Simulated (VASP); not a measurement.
# CaAg2Ge2 (I4/mmm) in VASP: a series of runs

The runs below take CaAg2Ge2 through single point, with r2SCAN.

All numbers are computed with VASP 6.6.1; they aren't measurements. Logs are shortened: lines on timing, memory, paths and dates and some standing lists are left out, and cuts for length are marked.

### Step 1. The cell of the first run

The structure is tetragonal, space group I4/mmm (No. 139). The conventional cell has a = 4.364 Å, b = 4.364 Å, c = 11.016 Å, α = 90.00°, β = 90.00°, γ = 90.00°. Within 3.6 Å of Ag (site symmetry -4m2) lie 4 Ge at 2.67 Å and 4 Ag at 3.09 Å and 4 Ca at 3.51 Å. Within 3.4 Å of Ge (site symmetry 4mm) lie 1 Ge at 2.45 Å and 4 Ag at 2.67 Å and 4 Ca at 3.32 Å. Ca (site symmetry 4/mmm) has 10 Ge at 3.32 to 4.29 Å and 8 Ag at 3.51 Å and 4 Ca at 4.36 Å within 4.4 Å.

### Step 2. Single point, r2SCAN

Contents of POSCAR:

```
CaAg2Ge2
1.0
    0.0000000000      4.3642110000      0.0000000000
    4.3642110000      0.0000000000      0.0000000000
    2.1821050000      2.1821050000     -5.5081780000
Ag Ge Ca
2 2 1
Direct
    0.7500000000      0.2500000000      0.5000000000
    0.2500000000      0.7500000000      0.5000000000
    0.3890000000      0.3890000000      0.2220000000
    0.6110000000      0.6110000000      0.7780000000
    0.0000000000      0.0000000000      0.0000000000
```

Contents of INCAR.step1:

```
PREC     = Accurate       # precision mode
ENCUT    = 520            # plane-wave cutoff, eV
ISMEAR   = -1             # smearing method
SIGMA    = 0.1            # smearing width, eV
LREAL    = F              # projectors in reciprocal space
LASPH    = T              # aspherical terms in the spheres
NELM     = 60             # most SCF steps
NBANDS   = 38             # bands
GGA      = PE             # functional
ALGO     = Normal         # electronic algorithm
EDIFF    = 1E-4           # SCF threshold, eV
LWAVE    = T              # write WAVECAR
LCHARG   = F              # write CHGCAR
```

Contents of INCAR.step2:

```
PREC     = Accurate       # precision mode
ENCUT    = 520            # plane-wave cutoff, eV
EDIFF    = 1E-7           # SCF threshold, eV
ISMEAR   = -1             # smearing method
SIGMA    = 0.1            # smearing width, eV
LREAL    = F              # projectors in reciprocal space
LASPH    = T              # aspherical terms in the spheres
NELM     = 60             # most SCF steps
ALGO     = Normal         # electronic algorithm
ISIF     = 2              # what is computed and relaxed
LWAVE    = F              # write WAVECAR
LCHARG   = F              # write CHGCAR
METAGGA  = R2SCAN         # meta-GGA
LMIXTAU  = T            
NBANDS   = 38             # bands
ISTART   = 1
```

Contents of KPOINTS:

```
regular mesh
0
Gamma
  5 5 5
```

Potentials or basis: VASP PAW PBE potentials, release 64 (Ag, Ge_d, Ca_sv).

Command:

```console
$ cat potpaw_PBE.64/Ag/POTCAR potpaw_PBE.64/Ge_d/POTCAR potpaw_PBE.64/Ca_sv/POTCAR > POTCAR
$ cp INCAR.step1 INCAR
$ mpirun -np 1 vasp_std > vasp.out
$ cp INCAR.step2 INCAR
$ mpirun -np 1 vasp_std > vasp.out
```

OUTCAR:

```text
PREC = Accurate
   ENCUT = 520
   EDIFF = 1E-7
   ISMEAR = -1
   LREAL = F
   LASPH = T
   NELM = 60
   ISIF = 2
   METAGGA = R2SCAN
   ISTART = 1

 ion  position               nearest neighbor table
   1  0.750  0.250  0.500-   3 2.67   4 2.67   3 2.67   4 2.67   2 3.09   2 3.09   2 3.09   2 3.09

   2  0.250  0.750  0.500-   3 2.67   4 2.67   3 2.67   4 2.67   1 3.09   1 3.09   1 3.09   1 3.09

   3  0.389  0.389  0.222-   4 2.45   2 2.67   1 2.67   2 2.67   1 2.67
   4  0.611  0.611  0.778-   3 2.45   2 2.67   1 2.67   1 2.67   2 2.67
   5  0.000  0.000  0.000-

  LATTYP: Found a body centered tetragonal cell.
 ALAT       =     4.3642110000
 C/A-ratio  =     2.5242491713

  Lattice vectors:

 A1 = (  -2.1821050000,   2.1821060000,   5.5081780000)
 A2 = (   2.1821060000,  -2.1821050000,   5.5081780000)
 A3 = (   2.1821050000,   2.1821050000,  -5.5081780000)

Analysis of symmetry for initial positions (statically):
=====================================================================
 Subroutine PRICEL returns:
 Original cell was already a primitive cell.

 Routine SETGRP: Setting up the symmetry group for a
 body centered tetragonal supercell.

 Subroutine GETGRP returns: Found 16 space group operations
 (whereof 16 operations were pure point group operations)
 out of a pool of 16 trial point group operations.

The static configuration has the point symmetry D_4h.

Analysis of symmetry for dynamics (positions and initial velocities):
=====================================================================
 Subroutine PRICEL returns:
 Original cell was already a primitive cell.

 Routine SETGRP: Setting up the symmetry group for a
 body centered tetragonal supercell.

 Subroutine GETGRP returns: Found 16 space group operations
 (whereof 16 operations were pure point group operations)
 out of a pool of 16 trial point group operations.

The dynamic configuration has the point symmetry D_4h.

 Subroutine INISYM returns: Found 16 space group operations
 (whereof 16 operations are pure point group operations),
 and found     1 'primitive' translations

----------------------------------------------------------------------------------------

                                     Primitive cell

  volume of cell :     104.9106

  direct lattice vectors                    reciprocal lattice vectors
     0.000000000  4.364211000  0.000000000     0.000000000  0.229136492  0.090774097
     4.364211000  0.000000000  0.000000000     0.229136492  0.000000000  0.090774097
     2.182105000  2.182105000 -5.508178000     0.000000000  0.000000000 -0.181548236

  length of vectors
     4.364211000  4.364211000  6.313730224     0.246461901  0.246461901  0.181548236

  position of ions in fractional coordinates (direct lattice)
     0.750000000  0.250000000  0.500000000
     0.250000000  0.750000000  0.500000000
     0.389000000  0.389000000  0.222000000
     0.611000000  0.611000000  0.778000000
     0.000000000  0.000000000  0.000000000

  ion indices of the primitive-cell ions
   primitive index   ion index
                 1           1
                 2           2
                 3           3
                 4           4
                 5           5

----------------------------------------------------------------------------------------

 KPOINTS: regular mesh

Automatic generation of k-mesh.
 Grid dimensions read from file:
 generate k-points for:    5    5    5

 Generating k-lattice:

  Cartesian coordinates                     Fractional coordinates (reciprocal lattice)
     0.000000000  0.045827298  0.018154819     0.200000000  0.000000000  0.000000000
     0.045827298  0.000000000  0.018154819     0.000000000  0.200000000  0.000000000
     0.000000000  0.000000000 -0.036309647     0.000000000  0.000000000  0.200000000

  Length of vectors
     0.049292380  0.049292380  0.036309647

  Shift w.r.t. Gamma in fractional coordinates (k-lattice)
     0.000000000  0.000000000  0.000000000

 Subroutine IBZKPT returns following result:
 ===========================================

 Found     18 irreducible k-points:

 Following reciprocal coordinates:
            Coordinates               Weight
  0.000000  0.000000  0.000000      1.000000
  0.200000  0.000000  0.000000      8.000000
  0.400000  0.000000  0.000000      8.000000
  0.200000  0.200000  0.000000      8.000000
  0.400000  0.200000  0.000000     16.000000
 -0.400000  0.200000 -0.000000     16.000000
[... 10 lines left out ...]
  0.000000  0.000000  0.400000      2.000000
 -0.200000  0.000000  0.400000      4.000000
   k-points           NKPTS =     18   k-points in BZ     NKDIM =     18   number of bands    NBANDS=     38
   number of dos      NEDOS =    301   number of ions     NIONS =      5
   total plane-waves  NPLWV =  49152
   dimension x,y,z NGX =    32 NGY =   32 NGZ =   48
   dimension x,y,z NGXF=    64 NGYF=   64 NGZF=   96
   ions per type =               2   2   1
   NGX,Y,Z   is equivalent  to a cutoff of  12.19, 12.19, 12.64 a.u.
   NGXF,Y,Z  is equivalent  to a cutoff of  24.38, 24.38, 25.28 a.u.
 SYSTEM =  unknown system
   PREC   = accura    normal or accurate (medium, high low for compatibility)
   ISTART =      1    job   : 0-new  1-cont  2-samecut
   ICHARG =      0    charge: 1-file 2-atom 10-const
   ISPIN  =      1    spin polarized calculation?
   LNONCOLLINEAR =      F non collinear calculations
   LSORBIT =      F    spin-orbit coupling
   LASPH  =      T    aspherical Exc in radial PAW
   ENCUT  =  520.0 eV  38.22 Ry    6.18 a.u.   8.11  8.11 11.74*2*pi/ulx,y,z
   NELM   =     60;   NELMIN=  2; NELMDL=  0     # of ELM steps
   EDIFF  = 0.1E-06   stopping-criterion for ELM
   LREAL  =      F    real-space projection
   EDIFFG = 0.1E-05   stopping-criterion for IOM
   NSW    =      0    number of steps for IOM
   IBRION =     -1    ionic relax: 0-MD 1-quasi-New 2-CG
   NFREE  =      0    steps in history (QN), initial steepest desc. (CG)
   ISIF   =      2    stress and relaxation
   ISYM   =      2    0-nonsym 1-usesym 2-fastsym
   POTIM  = 0.5000    time-step for ionic-motion
   TEBEG  =    0.0;   TEEND  =   0.0 temperature during run
   PSTRESS=    0.0 pullay stress
   NELECT =      60.0000    total number of electrons
   NUPDOWN=      -1.0000    fix difference up-down
   EMIN   =  10.00;   EMAX   =-10.00  energy-range for DOS
   EFERMI =   0.00;   METHOD = LEGACY
   ISMEAR =    -1;   SIGMA  =   0.10  broadening in eV -4-tet -1-fermi 0-gaus
   EFERMI_NEDOS =   21; number of points for ismear=-14 and -15
   IALGO  =     38    algorithm
   IMIX   =      4    mixing-type and parameters
     AMIX     =   0.40;   BMIX     =  1.00
     AMIX_MAG =   1.60;   BMIX_MAG =  1.00
  volume/ion in A,a.u.               =      20.98       141.59
  Fermi-wavevector in a.u.,A,eV,Ry     =   1.358894  2.567936 25.124405  1.846592
  Thomas-Fermi vector in A             =   2.485688
   LORBIT       =      0    0 simple, 1 ext, 2 COOP (PROOUT), +10 PAW based schemes
   METAGGA = R2SCAN    functional components
   LHFCALC =     F    Hartree Fock is set to
   AEXX    =    0.0000 exact exchange contribution
   IVDW    =     0    specifies the selected vdW correction
   LEPSILON=     F    determine dielectric tensor
   LRPA    =     F    only Hartree local field effects (RPA)
 non-spin polarized calculation
  energy-cutoff  :      520.00
  volume of cell :      104.91
 maximum number of plane-waves:      2844
   NGX = 17   NGY = 17   NGZ = 23

 number of electron      59.9999969 magnetization

 Free energy of the ion-electron system (eV)
  ---------------------------------------------------
  ext. energy  EPLUGINS =         0.00000000
  ---------------------------------------------------
  free energy    TOTEN  =       -79.09462290 eV

  energy without entropy =      -79.03494963  energy(sigma->0) =      -79.06478626

 E-fermi :   5.7634     XC(G=0): -11.4440

 val. band max:        5.7009190624   @ k =  -0.4000   0.2000  -0.0000
 cond. band min:       6.1822128991   @ k =   0.4000   0.2000   0.0000
 fundamental gap:      0.4812938367
 Fermi energy:         5.7634063382

 k-point     1 :       0.0000    0.0000    0.0000
  band No.  band energies     occupation
      1     -37.2614      2.00000
      2     -19.2727      2.00000
      3     -19.1831      2.00000
      4     -19.1831      2.00000
      5     -19.1180      2.00000
      6     -19.1114      2.00000
[... 30 lines left out ...]
     37      10.1234      0.00000
     38      10.9182      0.00000

 k-point     2 :       0.2000    0.0000    0.0000
  band No.  band energies     occupation
      1     -37.2610      2.00000
      2     -19.2726      2.00000
      3     -19.1834      2.00000
      4     -19.1830      2.00000
      5     -19.1177      2.00000
      6     -19.1122      2.00000
[... 30 lines left out ...]
     37      10.6349      0.00000
     38      10.6534      0.00000

 k-point     3 :       0.4000    0.0000    0.0000
  band No.  band energies     occupation
      1     -37.2604      2.00000
      2     -19.2724      2.00000
      3     -19.1837      2.00000
      4     -19.1828      2.00000
      5     -19.1173      2.00000
      6     -19.1137      2.00000
[... 30 lines left out ...]
     37      10.5768      0.00000
     38      11.1063      0.00000

 k-point     4 :       0.2000    0.2000    0.0000
  band No.  band energies     occupation
      1     -37.2606      2.00000
      2     -19.2724      2.00000
      3     -19.1839      2.00000
      4     -19.1831      2.00000
      5     -19.1175      2.00000
      6     -19.1124      2.00000
[... 30 lines left out ...]
     37      10.9030      0.00000
     38      11.5831      0.00000
[... 457 lines left out ...]
      4     -19.1830      2.00000
      5     -19.1180      2.00000
      6     -19.1119      2.00000
[... 30 lines left out ...]
     37      10.1731      0.00000
     38      10.9535      0.00000

 k-point    17 :       0.0000    0.0000    0.4000
  band No.  band energies     occupation
      1     -37.2613      2.00000
      2     -19.2729      2.00000
      3     -19.1837      2.00000
      4     -19.1837      2.00000
      5     -19.1194      2.00000
      6     -19.1101      2.00000
[... 30 lines left out ...]
     37      10.6782      0.00000
     38      10.6783      0.00000

 k-point    18 :      -0.2000    0.0000    0.4000
  band No.  band energies     occupation
      1     -37.2610      2.00000
      2     -19.2727      2.00000
      3     -19.1838      2.00000
      4     -19.1835      2.00000
      5     -19.1188      2.00000
      6     -19.1112      2.00000
[... 30 lines left out ...]
     37       9.9992      0.00000
     38      10.1685      0.00000

------------------------ aborting loop because EDIFF is reached ----------------------------------------

  FORCE on cell =-STRESS in cart. coord.  units (eV):
  Direction    XX          YY          ZZ          XY          YZ          ZX
  --------------------------------------------------------------------------------------
  -------------------------------------------------------------------------------------
  Total       -1.2376723     -1.2376723     -1.6227779     -0.0000000     -0.0000001     -0.0000001
  in kB      -18.9015228    -18.9015228    -24.7827913     -0.0000000     -0.0000022     -0.0000022
  external PRESSURE =     -20.8619456 kB  Pullay stress =       0.0000000 kB

 VOLUME and BASIS-vectors are now :
 -----------------------------------------------------------------------------
  energy-cutoff  :      520.00
  volume of cell :      104.91
      direct lattice vectors                 reciprocal lattice vectors
     0.000000000  4.364211000  0.000000000     0.000000000  0.229136492  0.090774097
     4.364211000  0.000000000  0.000000000     0.229136492  0.000000000  0.090774097
     2.182105000  2.182105000 -5.508178000     0.000000000  0.000000000 -0.181548236

 POSITION                                       TOTAL-FORCE (eV/Angst)
 -----------------------------------------------------------------------------------
      2.18211      4.36421     -2.75409        -0.000000      0.000000      0.000000
      4.36421      2.18211     -2.75409         0.000000     -0.000000      0.000000
      2.18211      2.18211     -1.22282         0.000000      0.000000      0.232930
      4.36421      4.36421     -4.28536        -0.000000     -0.000000     -0.232930
      0.00000      0.00000      0.00000         0.000000      0.000000      0.000000
 -----------------------------------------------------------------------------------
    total drift:                                0.000000     -0.000000      0.000000

  FREE ENERGIE OF THE ION-ELECTRON SYSTEM (eV)
  ---------------------------------------------------
  free  energy   TOTEN  =       -79.0946228973 eV

  energy  without entropy=      -79.0349496269  energy(sigma->0) =      -79.06478626
```

Run time: 1.8 min. Hardware: 1 thread of Intel Xeon 6975P-C (Granite Rapids), shared host; peak memory 0.26 GiB.

Results:

```
Free energy            : -79.0946 eV
Pressure               : -2.1 GPa
Largest force          : 0.233 eV/Å
Band gap on the k mesh : zero (bands 30 and 31 overlap by 2.46 eV)
```

Forces in eV/Å, atoms in the order of the input:
```
Ag   0.000  0.000  0.000
Ag   0.000  0.000  0.000
Ge   0.000  0.000  0.233
Ge   0.000  0.000 -0.233
Ca   0.000  0.000  0.000
```

Stress tensor (GPa, compression positive):
```
-1.89  0.00  0.00
 0.00 -1.89  0.00
 0.00  0.00 -2.48
```

Levels at points of the mesh, in eV from the Fermi level:
```
           k point  band 27  band 28  band 29  band 30  band 31  band 32  band 33  band 34
(0.00, 0.00, 0.00)    -3.63    -0.55    -0.55     0.63     0.63     1.36     2.77     3.80
```

Caveat: the PAW data sets were made with another functional, which shifts forces and pressure a little.

[end of part 1 of 2]
